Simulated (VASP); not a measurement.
# SrBr3 (P6_3/mmc) in VASP: reference runs

How does SrBr3 come out in PBE? The cell is run as given and disturbed.

All numbers are computed with VASP 6.6.1; they aren't measurements. Logs are shortened: lines on timing, memory, paths and dates and some standing lists are left out, and cuts for length are marked.

**1. The crystal as given**

It takes space group P6_3/mmc (No. 194, hexagonal). The conventional cell has a = 6.764 Å, b = 6.764 Å, c = 6.024 Å, α = 90.00°, β = 90.00°, γ = 120.00°. Sr (site symmetry -6m2) has 12 Br at 3.38 to 3.55 Å as nearest neighbours. Br (site symmetry mm2) has 8 Br at 3.26 to 3.63 Å and 4 Sr at 3.38 to 3.55 Å as nearest neighbours.

The cell comes from a database or a generator and needn't be the stable form of this composition.

**2. Single point, PBE**

INCAR reads:

```
SYSTEM = SrBr3
ALGO = Normal
EDIFF = 1E-7
ENCUT = 520
GGA = PE
ISIF = 2
ISMEAR = -1
LASPH = .True.
LCHARG = .False.
LREAL = .False.
LWAVE = .False.
NBANDS = 41
NELM = 100
PREC = Accurate
SIGMA = 0.05
```

KPOINTS reads:

```
k-points
0
Gamma
  5 5 5
  0 0 0
```

POSCAR reads:

```
SrBr3
1.0
    6.7640622058      0.0000000000      0.0000000000
   -3.3820311029      5.8578497030      0.0000000000
    0.0000000000      0.0000000000      6.0242580000
Sr Br
2 6
Direct
    0.3333333333      0.6666666667      0.7500000000
    0.6666666667      0.3333333333      0.2500000000
    0.1726970050      0.3453940100      0.2500000000
    0.1726970050      0.8273029950      0.2500000000
    0.6546059900      0.8273029950      0.2500000000
    0.8273029950      0.6546059900      0.7500000000
    0.8273029950      0.1726970050      0.7500000000
    0.3453940100      0.1726970050      0.7500000000
```

Potentials or basis: VASP PAW PBE potentials, release 64 (Sr_sv, Br).

The run is started by

```
$ cat potpaw_PBE.64/Sr_sv/POTCAR potpaw_PBE.64/Br/POTCAR > POTCAR
$ mpirun -np 1 vasp_std > vasp.out
```

OUTCAR:

```text
SYSTEM = SrBr3
   EDIFF = 1E-7
   ENCUT = 520
   GGA = PE
   ISIF = 2
   ISMEAR = -1
   LASPH = .True.
   LREAL = .False.
   NELM = 100
   PREC = Accurate

 ion  position               nearest neighbor table
   1  0.333  0.667  0.750-   8 3.38   6 3.38   7 3.38   7 3.38   8 3.38   6 3.38   4 3.55   4 3.55
                             3 3.55   3 3.55   5 3.55   5 3.55   2 4.93   2 4.93   2 4.93   2 4.93
   2  0.667  0.333  0.250-   5 3.38   3 3.38   4 3.38   4 3.38   5 3.38   3 3.38   7 3.55   7 3.55
                             6 3.55   6 3.55   8 3.55   8 3.55   1 4.93   1 4.93   1 4.93   1 4.93
   3  0.173  0.345  0.250-   2 3.38   2 3.38   1 3.55   1 3.55
   4  0.173  0.827  0.250-   2 3.38   2 3.38   1 3.55   1 3.55
   5  0.655  0.827  0.250-   2 3.38   2 3.38   1 3.55   1 3.55
   6  0.827  0.655  0.750-   1 3.38   1 3.38   2 3.55   2 3.55
   7  0.827  0.173  0.750-   1 3.38   1 3.38   2 3.55   2 3.55
   8  0.345  0.173  0.750-   1 3.38   1 3.38   2 3.55   2 3.55

  LATTYP: Found a hexagonal cell.
 ALAT       =     6.7640622058
 C/A-ratio  =     0.8906272321

  Lattice vectors:

 A1 = (   6.7640622058,   0.0000000000,   0.0000000000)
 A2 = (  -3.3820311029,   5.8578497030,   0.0000000000)
 A3 = (   0.0000000000,   0.0000000000,   6.0242580000)

Analysis of symmetry for initial positions (statically):
=====================================================================
 Subroutine PRICEL returns:
 Original cell was already a primitive cell.

 Routine SETGRP: Setting up the symmetry group for a
 hexagonal supercell.

 Subroutine GETGRP returns: Found 24 space group operations
 (whereof 12 operations were pure point group operations)
 out of a pool of 24 trial point group operations.

The static configuration has the point symmetry D_3d.
 The point group associated with its full space group is D_6h.

Analysis of symmetry for dynamics (positions and initial velocities):
=====================================================================
 Subroutine PRICEL returns:
 Original cell was already a primitive cell.

 Routine SETGRP: Setting up the symmetry group for a
 hexagonal supercell.

 Subroutine GETGRP returns: Found 24 space group operations
 (whereof 12 operations were pure point group operations)
 out of a pool of 24 trial point group operations.

The dynamic configuration has the point symmetry D_3d.
 The point group associated with its full space group is D_6h.

 Subroutine INISYM returns: Found 24 space group operations
[... 105 lines left out ...]
   ISIF   =      2    stress and relaxation
   ISYM   =      2    0-nonsym 1-usesym 2-fastsym
   POTIM  = 0.5000    time-step for ionic-motion
   TEBEG  =    0.0;   TEEND  =   0.0 temperature during run
   PSTRESS=    0.0 pullay stress
   NELECT =      62.0000    total number of electrons
   NUPDOWN=      -1.0000    fix difference up-down
   EMIN   =  10.00;   EMAX   =-10.00  energy-range for DOS
   EFERMI =   0.00;   METHOD = LEGACY
   ISMEAR =    -1;   SIGMA  =   0.05  broadening in eV -4-tet -1-fermi 0-gaus
   EFERMI_NEDOS =   21; number of points for ismear=-14 and -15
   IALGO  =     38    algorithm
   IMIX   =      4    mixing-type and parameters
     AMIX     =   0.40;   BMIX     =  1.00
     AMIX_MAG =   1.60;   BMIX_MAG =  1.00
  volume/ion in A,a.u.               =      29.84       201.35
  Fermi-wavevector in a.u.,A,eV,Ry     =   1.044533  1.973882 14.844632  1.091050
  Thomas-Fermi vector in A             =   2.179290
   LORBIT       =      0    0 simple, 1 ext, 2 COOP (PROOUT), +10 PAW based schemes
   GGA     = PE    functional components
   LHFCALC =     F    Hartree Fock is set to
   AEXX    =    0.0000 exact exchange contribution
   IVDW    =     0    specifies the selected vdW correction
   LEPSILON=     F    determine dielectric tensor
   LRPA    =     F    only Hartree local field effects (RPA)
 non-spin polarized calculation
  energy-cutoff  :      520.00
  volume of cell :      238.70
 maximum number of plane-waves:      6455
 NGX is ok and might be reduce to    50
   NGX = 25   NGY = 25   NGZ = 23

 number of electron      61.9999993 magnetization

 Free energy of the ion-electron system (eV)
  ---------------------------------------------------
  ext. energy  EPLUGINS =         0.00000000
  ---------------------------------------------------
  free energy    TOTEN  =       -23.45345540 eV

  energy without entropy =      -23.38527017  energy(sigma->0) =      -23.41936279

 E-fermi :   1.4107     XC(G=0):  -8.7746

 val. band max:        1.3991829291   @ k =   0.4000  -0.0000   0.4000
 cond. band min:       1.4715466630   @ k =   0.2000   0.0000   0.0000
 fundamental gap:      0.0723637339
 Fermi energy:         1.4107094638

 k-point     1 :       0.0000    0.0000    0.0000
  band No.  band energies     occupation
      1     -33.5546      2.00000
      2     -33.5527      2.00000
      3     -15.5093      2.00000
      4     -15.5085      2.00000
      5     -15.5085      2.00000
      6     -15.4881      2.00000
[... 649 lines left out ...]
     40       6.9198      0.00000
     41       7.5823      0.00000

------------------------ aborting loop because EDIFF is reached ----------------------------------------

  FORCE on cell =-STRESS in cart. coord.  units (eV):
  Direction    XX          YY          ZZ          XY          YZ          ZX
  --------------------------------------------------------------------------------------
  -------------------------------------------------------------------------------------
  Total       -0.5448454     -0.5448454     -0.0741957     -0.0000000      0.0000000      0.0000000
  in kB       -3.6570805     -3.6570805     -0.4980119     -0.0000000      0.0000000      0.0000000
  external PRESSURE =      -2.6040576 kB  Pullay stress =       0.0000000 kB

 VOLUME and BASIS-vectors are now :
 -----------------------------------------------------------------------------
  energy-cutoff  :      520.00
  volume of cell :      238.70
      direct lattice vectors                 reciprocal lattice vectors
     6.764062206  0.000000000  0.000000000     0.147840154  0.085355553  0.000000000
    -3.382031103  5.857849703  0.000000000     0.000000000  0.170711106  0.000000000
     0.000000000  0.000000000  6.024258000     0.000000000  0.000000000  0.165995547

 POSITION                                       TOTAL-FORCE (eV/Angst)
 -----------------------------------------------------------------------------------
     -0.00000      3.90523      4.51819         0.000000      0.000000      0.000000
      3.38203      1.95262      1.50606         0.000000     -0.000000      0.000000
      0.00000      2.02327      1.50606         0.000000     -0.042625     -0.000000
     -1.62983      4.84622      1.50606        -0.036915      0.021313     -0.000000
      1.62983      4.84622      1.50606         0.036915      0.021313      0.000000
      3.38203      3.83458      4.51819         0.000000      0.042625      0.000000
      5.01186      1.01163      4.51819         0.036915     -0.021313      0.000000
      1.75220      1.01163      4.51819        -0.036915     -0.021313     -0.000000
 -----------------------------------------------------------------------------------
    total drift:                               -0.000000      0.000000      0.000000

  FREE ENERGIE OF THE ION-ELECTRON SYSTEM (eV)
  ---------------------------------------------------
  free  energy   TOTEN  =       -23.4534553990 eV

  energy  without entropy=      -23.3852701745  energy(sigma->0) =      -23.41936279
```

OSZICAR:

```text
N       E                     dE             d eps       ncg     rms          rms(c)
DAV:   1     0.423847574660E+03    0.42385E+03   -0.27622E+04  1230   0.132E+03
DAV:   2     0.146124711356E+02   -0.40924E+03   -0.39766E+03  1577   0.270E+02
DAV:   3    -0.225976668173E+02   -0.37210E+02   -0.36919E+02  1698   0.759E+01
DAV:   4    -0.236493777995E+02   -0.10517E+01   -0.10473E+01  1843   0.130E+01
DAV:   5    -0.236868963000E+02   -0.37519E-01   -0.37510E-01  1652   0.166E+00    0.136E+01
DAV:   6    -0.234760863095E+02    0.21081E+00   -0.37335E-01  1483   0.247E+00    0.808E+00
DAV:   7    -0.234510811758E+02    0.25005E-01   -0.49188E-01  1618   0.300E+00    0.105E+00
DAV:   8    -0.234524628034E+02   -0.13816E-02   -0.71871E-02  1771   0.926E-01    0.388E-01
DAV:   9    -0.234530094083E+02   -0.54660E-03   -0.18692E-03  1659   0.175E-01    0.234E-01
DAV:  10    -0.234534468429E+02   -0.43743E-03   -0.55552E-04  1555   0.112E-01    0.420E-02
DAV:  11    -0.234534495172E+02   -0.26744E-05   -0.21633E-05  1644   0.164E-02    0.241E-02
DAV:  12    -0.234534549571E+02   -0.54399E-05   -0.14045E-05  1611   0.167E-02    0.434E-03
DAV:  13    -0.234534553752E+02   -0.41814E-06   -0.28970E-07  1276   0.220E-03    0.170E-03
DAV:  14    -0.234534553990E+02   -0.23738E-07   -0.24754E-08  1012   0.678E-04
   1 F= -.23453455E+02 E0= -.23419363E+02  d E =-.681852E-01
```

stdout:

```text
POSCAR found type information on POSCAR SrBr
 POSCAR found :  2 types and       8 ions
 scaLAPACK will be used
 LDA part: xc-table for (Slater+PW92), standard interpolation
 POSCAR, INCAR and KPOINTS ok, starting setup
 FFT: planning ... GRIDC
 FFT: planning ... GRID_SOFT
 FFT: planning ... GRID
 WAVECAR not read
 entering main loop
```

Run time: 5.2 min. Hardware: 1 thread of Intel Xeon Platinum 8175M at 2.50GHz (Skylake/Cascade Lake), shared host; peak memory 0.39 GiB.

Results:

```yaml
Free_energy: -23.4535 eV
Pressure: -0.3 GPa
Largest_force: 0.043 eV/Å
Band_gap_on_the_k_mesh: none (metal or under the smearing width)
```

Forces in eV/Å, atoms in the order of the input:
```
Sr   0.000  0.000  0.000
Sr   0.000  0.000  0.000
Br   0.000 -0.043  0.000
Br  -0.037  0.021  0.000
Br   0.037  0.021  0.000
Br   0.000  0.043  0.000
Br   0.037 -0.021  0.000
Br  -0.037 -0.021  0.000
```

Stress tensor (GPa, compression positive):
```
-0.37  0.00  0.00
 0.00 -0.37  0.00
 0.00  0.00 -0.05
```

**3. Single point, PBE (atoms moved at random, drawn with an rms of 0.05 Å)**

INCAR reads:

```
SYSTEM = SrBr3
  PREC = Accurate
  ENCUT = 520
  EDIFF = 1E-7
  ISMEAR = -1
  SIGMA = 0.05
  LREAL = .FALSE.
  LASPH = .TRUE.
  NELM = 80
  ALGO = Normal
  ISIF = 2
  LWAVE = .FALSE.
  LCHARG = .TRUE.
  GGA = PE
  LELF = .TRUE.
  LVHAR = .TRUE.
  NBANDS = 41
```

KPOINTS reads:

```
regular mesh
0
G
  5 5 5
  0 0 0
```

POSCAR reads:

```
SrBr3
1.0
    6.7640622058      0.0000000000      0.0000000000
   -3.3820311029      5.8578497030      0.0000000000
    0.0000000000      0.0000000000      6.0242580000
Sr Br
2 6
Direct
    0.3323530000      0.6579950000      0.7509710000
    0.6683750000      0.3300210000      0.2446920000
    0.1761360000      0.3451600000      0.2434690000
    0.1727110000      0.8241730000      0.2495390000
    0.6634440000      0.8257640000      0.2421580000
    0.8284980000      0.6574740000      0.7462280000
    0.8349080000      0.1740480000      0.7497230000
    0.3515540000      0.1764530000      0.7482150000
```

Potentials or basis: VASP PAW PBE potentials, release 64 (Sr_sv, Br).

The run is started by

```
$ cat potpaw_PBE.64/Sr_sv/POTCAR potpaw_PBE.64/Br/POTCAR > POTCAR
$ mpirun -np 1 vasp_std > vasp.out
```

Wall time 23 min (1 thread of Intel Xeon Platinum 8175M at 2.50GHz (Skylake/Cascade Lake), shared host); peak memory 0.65 GiB.

The run converged. Its results:

```yaml
Free_energy: -23.4476 eV
Pressure: -0.3 GPa
Largest_force: 0.109 eV/Å
Band_gap_on_the_k_mesh: none (metal or under the smearing width)
```

Forces on the atoms (eV/Å):
```
Sr  -0.001  0.018  0.009
Sr   0.002  0.000 -0.002
Br   0.022 -0.016  0.056
Br   0.053  0.038 -0.019
Br  -0.095  0.018  0.052
Br   0.059  0.000 -0.008
Br  -0.033  0.008 -0.071
Br  -0.008 -0.067 -0.016
```

Stress tensor (GPa, compression positive):
```
-0.38 -0.01 -0.07
-0.01 -0.46  0.00
-0.07  0.00  0.04
```

Levels at points of the mesh, in eV from the Fermi level:
```tsv
k point	band 29	band 30	band 31	band 32	band 33	band 34
(0.00, 0.00, 0.00)	0.18	0.18	0.25	0.26	3.43	4.24
```
